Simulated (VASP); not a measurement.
# Bi2Se3 (R-3m) in VASP: single point with PBEsol

Aim: the single point of Bi2Se3 with PBEsol.

Program: VASP 6.6.1. These are calculated values, not measurements. Logs are shortened: lines on timing, memory, paths and dates and some standing lists are left out, and cuts for length are marked.

## Step 1: The cell of the first run

The structure is trigonal, space group R-3m (No. 166). The conventional cell has a = 4.143 Å, b = 4.143 Å, c = 28.636 Å, α = 90.00°, β = 90.00°, γ = 120.00°. Within 3.8 Å of Bi (site symmetry 3m) lie 6 Se at 2.86 to 3.06 Å. Within 4.3 Å of Se (site symmetry -3m) lie 6 Bi at 3.06 Å and 12 Se at 4.14 to 4.22 Å. Se (site symmetry 3m) has 3 Bi at 2.86 Å and 3 Se at 3.53 Å within 3.8 Å.

## Step 2: Single point, PBEsol

Input file INCAR:

```
SYSTEM = Bi2Se3
ALGO = Normal
EDIFF = 1E-6
ENCUT = 520
GGA = PS
ISIF = 2
ISMEAR = 0
LASPH = .True.
LCHARG = .True.
LELF = .True.
LREAL = .False.
LVHAR = .True.
LWAVE = .False.
NBANDS = 32
NELM = 60
PREC = Accurate
SIGMA = 0.01
```

Input file KPOINTS:

```
k-points
0
Gamma
  12 12 12
  0 0 0
```

Input file POSCAR:

```
Bi2Se3
1.0
    2.0714999284      1.1959810413      9.5453330000
   -2.0714999284      1.1959810413      9.5453330000
    0.0000000000     -2.3919620826      9.5453330000
Bi Se
2 3
Direct
    0.4000915469      0.4000915469      0.4000915469
    0.5999084531      0.5999084531      0.5999084531
    1.0000000000      0.0000000000      0.0000000000
    0.2120380909      0.2120380909      0.2120380909
    0.7879619091      0.7879619091      0.7879619091
```

Potentials or basis: VASP PAW PBE potentials, release 64 (Bi_d, Se).

The run is started by

```console
> cat potpaw_PBE.64/Bi_d/POTCAR potpaw_PBE.64/Se/POTCAR > POTCAR
> mpirun -np 1 vasp_std > vasp.out
```

OUTCAR:

```text
SYSTEM = Bi2Se3
   EDIFF = 1E-6
   ENCUT = 520
   GGA = PS
   ISIF = 2
   ISMEAR = 0
   LASPH = .True.
   LREAL = .False.
   NELM = 60
   PREC = Accurate

 ion  position               nearest neighbor table
   1  0.400  0.400  0.400-   5 2.86   5 2.86   5 2.86   3 3.06   3 3.06   3 3.06
   2  0.600  0.600  0.600-   4 2.86   4 2.86   4 2.86   3 3.06   3 3.06   3 3.06
   3  0.000  0.000  0.000-   2 3.06   2 3.06   1 3.06   1 3.06   2 3.06   1 3.06
   4  0.212  0.212  0.212-   2 2.86   2 2.86   2 2.86
   5  0.788  0.788  0.788-   1 2.86   1 2.86   1 2.86

  LATTYP: Found a trigonal (rhomboedric) cell.
 ALAT       =     9.8404707553
 COS(alpha) =     0.9113725833

  Lattice vectors:

 A1 = (   2.0714999284,   1.1959810413,   9.5453330000)
 A2 = (  -2.0714999284,   1.1959810413,   9.5453330000)
 A3 = (   0.0000000000,  -2.3919620826,   9.5453330000)

Analysis of symmetry for initial positions (statically):
=====================================================================
 Subroutine PRICEL returns:
 Original cell was already a primitive cell.

 Routine SETGRP: Setting up the symmetry group for a
 trigonal (rhombohedral) supercell.

 Subroutine GETGRP returns: Found 12 space group operations
 (whereof 12 operations were pure point group operations)
 out of a pool of 12 trial point group operations.

The static configuration has the point symmetry D_3d.

Analysis of symmetry for dynamics (positions and initial velocities):
=====================================================================
 Subroutine PRICEL returns:
 Original cell was already a primitive cell.

 Routine SETGRP: Setting up the symmetry group for a
 trigonal (rhombohedral) supercell.

 Subroutine GETGRP returns: Found 12 space group operations
 (whereof 12 operations were pure point group operations)
 out of a pool of 12 trial point group operations.

The dynamic configuration has the point symmetry D_3d.

 Subroutine INISYM returns: Found 12 space group operations
 (whereof 12 operations are pure point group operations),
 and found     1 'primitive' translations

----------------------------------------------------------------------------------------

                                     Primitive cell

  volume of cell :     141.8899

  direct lattice vectors                    reciprocal lattice vectors
     2.071499928  1.195981041  9.545333000     0.241370996  0.139355609  0.034921080
    -2.071499928  1.195981041  9.545333000    -0.241370996  0.139355609  0.034921080
     0.000000000 -2.391962083  9.545333000     0.000000000 -0.278711219  0.034921080

  length of vectors
     9.840470755  9.840470755  9.840470755     0.280890415  0.280890415  0.280890415

  position of ions in fractional coordinates (direct lattice)
     0.400091547  0.400091547  0.400091547
     0.599908453  0.599908453  0.599908453
     0.000000000  0.000000000  0.000000000
     0.212038091  0.212038091  0.212038091
     0.787961909  0.787961909  0.787961909

  ion indices of the primitive-cell ions
   primitive index   ion index
                 1           1
                 2           2
                 3           3
                 4           4
                 5           5

----------------------------------------------------------------------------------------

 KPOINTS: k-points

Automatic generation of k-mesh.
 Grid dimensions read from file:
 generate k-points for:   12   12   12

 Generating k-lattice:

  Cartesian coordinates                     Fractional coordinates (reciprocal lattice)
     0.020114250  0.011612967  0.002910090     0.083333333  0.000000000  0.000000000
    -0.020114250  0.011612967  0.002910090     0.000000000  0.083333333  0.000000000
     0.000000000 -0.023225935  0.002910090     0.000000000  0.000000000  0.083333333

  Length of vectors
     0.023407535  0.023407535  0.023407535

  Shift w.r.t. Gamma in fractional coordinates (k-lattice)
     0.000000000  0.000000000  0.000000000

 Subroutine IBZKPT returns following result:
 ===========================================

 Found    189 irreducible k-points:

 Following reciprocal coordinates:
            Coordinates               Weight
  0.000000  0.000000  0.000000      1.000000
  0.083333 -0.000000  0.000000      6.000000
  0.166667 -0.000000 -0.000000      6.000000
  0.250000  0.000000 -0.000000      6.000000
  0.333333  0.000000 -0.000000      6.000000
  0.416667 -0.000000  0.000000      6.000000
[... 16 lines left out ...]
  0.500000  0.166667  0.000000     12.000000
 -0.416667  0.166667  0.000000     12.000000
 [... further k-points ...]
   k-points           NKPTS =    189   k-points in BZ     NKDIM =    189   number of bands    NBANDS=     32
   number of dos      NEDOS =    301   number of ions     NIONS =      5
   total plane-waves  NPLWV = 512000
   dimension x,y,z NGX =    80 NGY =   80 NGZ =   80
   dimension x,y,z NGXF=   160 NGYF=  160 NGZF=  160
   ions per type =               2   3
   NGX,Y,Z   is equivalent  to a cutoff of  13.52, 13.52, 13.52 a.u.
   NGXF,Y,Z  is equivalent  to a cutoff of  27.03, 27.03, 27.03 a.u.
 SYSTEM =  Bi2Se3
   PREC   = accura    normal or accurate (medium, high low for compatibility)
   ISTART =      0    job   : 0-new  1-cont  2-samecut
   ICHARG =      2    charge: 1-file 2-atom 10-const
   ISPIN  =      1    spin polarized calculation?
   LNONCOLLINEAR =      F non collinear calculations
   LSORBIT =      F    spin-orbit coupling
   LASPH  =      T    aspherical Exc in radial PAW
   ENCUT  =  520.0 eV  38.22 Ry    6.18 a.u.  18.30 18.30 18.30*2*pi/ulx,y,z
   NELM   =     60;   NELMIN=  2; NELMDL= -5     # of ELM steps
   EDIFF  = 0.1E-05   stopping-criterion for ELM
   LREAL  =      F    real-space projection
   EDIFFG = 0.1E-04   stopping-criterion for IOM
   NSW    =      0    number of steps for IOM
   IBRION =     -1    ionic relax: 0-MD 1-quasi-New 2-CG
   NFREE  =      0    steps in history (QN), initial steepest desc. (CG)
   ISIF   =      2    stress and relaxation
   ISYM   =      2    0-nonsym 1-usesym 2-fastsym
   POTIM  = 0.5000    time-step for ionic-motion
   TEBEG  =    0.0;   TEEND  =   0.0 temperature during run
   PSTRESS=    0.0 pullay stress
   NELECT =      48.0000    total number of electrons
   NUPDOWN=      -1.0000    fix difference up-down
   EMIN   =  10.00;   EMAX   =-10.00  energy-range for DOS
   EFERMI =   0.00;   METHOD = LEGACY
   ISMEAR =     0;   SIGMA  =   0.01  broadening in eV -4-tet -1-fermi 0-gaus
   EFERMI_NEDOS =   21; number of points for ismear=-14 and -15
   IALGO  =     38    algorithm
   IMIX   =      4    mixing-type and parameters
     AMIX     =   0.40;   BMIX     =  1.00
     AMIX_MAG =   1.60;   BMIX_MAG =  1.00
  volume/ion in A,a.u.               =      28.38       191.50
  Fermi-wavevector in a.u.,A,eV,Ry     =   1.140700  2.155610 17.703849  1.301196
  Thomas-Fermi vector in A             =   2.277401
   LORBIT       =      0    0 simple, 1 ext, 2 COOP (PROOUT), +10 PAW based schemes
   GGA     = PS    functional components
   LHFCALC =     F    Hartree Fock is set to
   AEXX    =    0.0000 exact exchange contribution
   IVDW    =     0    specifies the selected vdW correction
   LEPSILON=     F    determine dielectric tensor
   LRPA    =     F    only Hartree local field effects (RPA)
 non-spin polarized calculation
 Gauss-broadening in eV      SIGMA  =   0.01
  energy-cutoff  :      520.00
  volume of cell :      141.89
 maximum number of plane-waves:      3855
 NGX is ok and might be reduce to    80
   NGX = 37   NGY = 37   NGZ = 37

 number of electron      48.0000004 magnetization

 Free energy of the ion-electron system (eV)
  ---------------------------------------------------
  ext. energy  EPLUGINS =         0.00000000
  ---------------------------------------------------
  free energy    TOTEN  =       -22.05028932 eV

  energy without entropy =      -22.05028932  energy(sigma->0) =      -22.05028932

 E-fermi :   4.8680     XC(G=0):  -9.6784

 val. band max:        4.8185244892   @ k =   0.0000   0.0000   0.0000
 cond. band min:       4.9433201818   @ k =   0.0000   0.0000   0.0000
 fundamental gap:      0.1247956926
 Fermi energy:         4.8679613699

 k-point     1 :       0.0000    0.0000    0.0000
  band No.  band energies     occupation
      1     -18.2046      2.00000
      2     -18.2046      2.00000
      3     -18.2024      2.00000
      4     -18.2024      2.00000
      5     -18.1961      2.00000
      6     -18.1934      2.00000
[... 24 lines left out ...]
     31      10.5989      0.00000
     32      11.7359      0.00000

 k-point     2 :       0.0833   -0.0000    0.0000
  band No.  band energies     occupation
      1     -18.2056      2.00000
      2     -18.2033      2.00000
      3     -18.2029      2.00000
      4     -18.2008      2.00000
      5     -18.1950      2.00000
      6     -18.1924      2.00000
[... 24 lines left out ...]
     31      10.4985      0.00000
     32      10.9278      0.00000

 k-point     3 :       0.1667   -0.0000   -0.0000
  band No.  band energies     occupation
      1     -18.2090      2.00000
      2     -18.2060      2.00000
      3     -18.1987      2.00000
      4     -18.1966      2.00000
      5     -18.1925      2.00000
      6     -18.1900      2.00000
[... 24 lines left out ...]
     31       9.8279      0.00000
     32      10.7371      0.00000

 k-point     4 :       0.2500    0.0000   -0.0000
  band No.  band energies     occupation
      1     -18.2142      2.00000
      2     -18.2103      2.00000
      3     -18.1944      2.00000
      4     -18.1935      2.00000
      5     -18.1921      2.00000
      6     -18.1886      2.00000
[... 654 lines left out ...]
     31       9.7585      0.00000
     32      10.5193      0.00000

 k-point    23 :       0.5000    0.1667    0.0000
  band No.  band energies     occupation
      1     -18.2189      2.00000
      2     -18.2142      2.00000
      3     -18.1978      2.00000
      4     -18.1940      2.00000
      5     -18.1919      2.00000
      6     -18.1898      2.00000
[... 24 lines left out ...]
     31       9.7292      0.00000
     32      10.6325      0.00000

 k-point    24 :      -0.4167    0.1667    0.0000
  band No.  band energies     occupation
      1     -18.2199      2.00000
      2     -18.2149      2.00000
      3     -18.1983      2.00000
      4     -18.1944      2.00000
      5     -18.1918      2.00000
      6     -18.1901      2.00000
[... 24 lines left out ...]
     31       9.6185      0.00000
     32      10.6771      0.00000

 [... further k-points ...]
[... 5 lines left out ...]
  --------------------------------------------------------------------------------------
  -------------------------------------------------------------------------------------
  Total       -0.2601393     -0.2601393     -0.0832205      0.0000000      0.0000000      0.0000000
  in kB       -2.9374124     -2.9374124     -0.9396998      0.0000000      0.0000000      0.0000000
  external PRESSURE =      -2.2715082 kB  Pullay stress =       0.0000000 kB

 VOLUME and BASIS-vectors are now :
 -----------------------------------------------------------------------------
  energy-cutoff  :      520.00
  volume of cell :      141.89
      direct lattice vectors                 reciprocal lattice vectors
     2.071499928  1.195981041  9.545333000     0.241370996  0.139355609  0.034921080
    -2.071499928  1.195981041  9.545333000    -0.241370996  0.139355609  0.034921080
     0.000000000 -2.391962083  9.545333000     0.000000000 -0.278711219  0.034921080

 POSITION                                       TOTAL-FORCE (eV/Angst)
 -----------------------------------------------------------------------------------
      0.00000      0.00000     11.45702         0.000000     -0.000000     -0.010675
      0.00000      0.00000     17.17898         0.000000     -0.000000      0.010675
      0.00000      0.00000      0.00000         0.000000     -0.000000     -0.000000
      0.00000      0.00000      6.07192         0.000000     -0.000000     -0.015848
      0.00000      0.00000     22.56408         0.000000      0.000000      0.015848
 -----------------------------------------------------------------------------------
    total drift:                               -0.000000      0.000000     -0.000000

  FREE ENERGIE OF THE ION-ELECTRON SYSTEM (eV)
  ---------------------------------------------------
  free  energy   TOTEN  =       -22.0502893168 eV

  energy  without entropy=      -22.0502893168  energy(sigma->0) =      -22.05028932
```

Run time: 40 min. Hardware: 1 thread of Intel Xeon 6975P-C (Granite Rapids), shared host; peak memory 1.4 GiB.

What came out:

| Item | Value |
| --- | --- |
| Free energy | -22.0503 eV |
| Pressure | -0.2 GPa |
| Largest force | 0.016 eV/Å |
| Band gap on the k mesh | 0.12 eV |

Forces on the atoms (eV/Å):
```
Bi   0.000  0.000 -0.011
Bi   0.000  0.000  0.011
Se   0.000  0.000  0.000
Se   0.000  0.000 -0.016
Se   0.000  0.000  0.016
```

Levels at points of the mesh, in eV from the valence-band top:
```tsv
k point	band 22	band 23	band 24	band 25	band 26	band 27
(0.00, 0.00, 0.00)	-1.21	-1.21	0.00	0.12	1.35	1.35
(0.50, 0.00, 0.00)	-2.16	-1.24	-0.56	0.79	1.89	2.95
(0.50, 0.50, 0.00)	-1.89	-1.65	-1.00	1.30	1.92	2.55
(0.50, 0.50, 0.50)	-1.40	-1.40	-0.49	0.59	1.65	1.65
```

Caveat: the PAW data sets were made with another functional, which shifts forces and pressure a little; spin-orbit coupling is left out, which moves the levels of the heavy elements. A k mesh can miss the band edges.
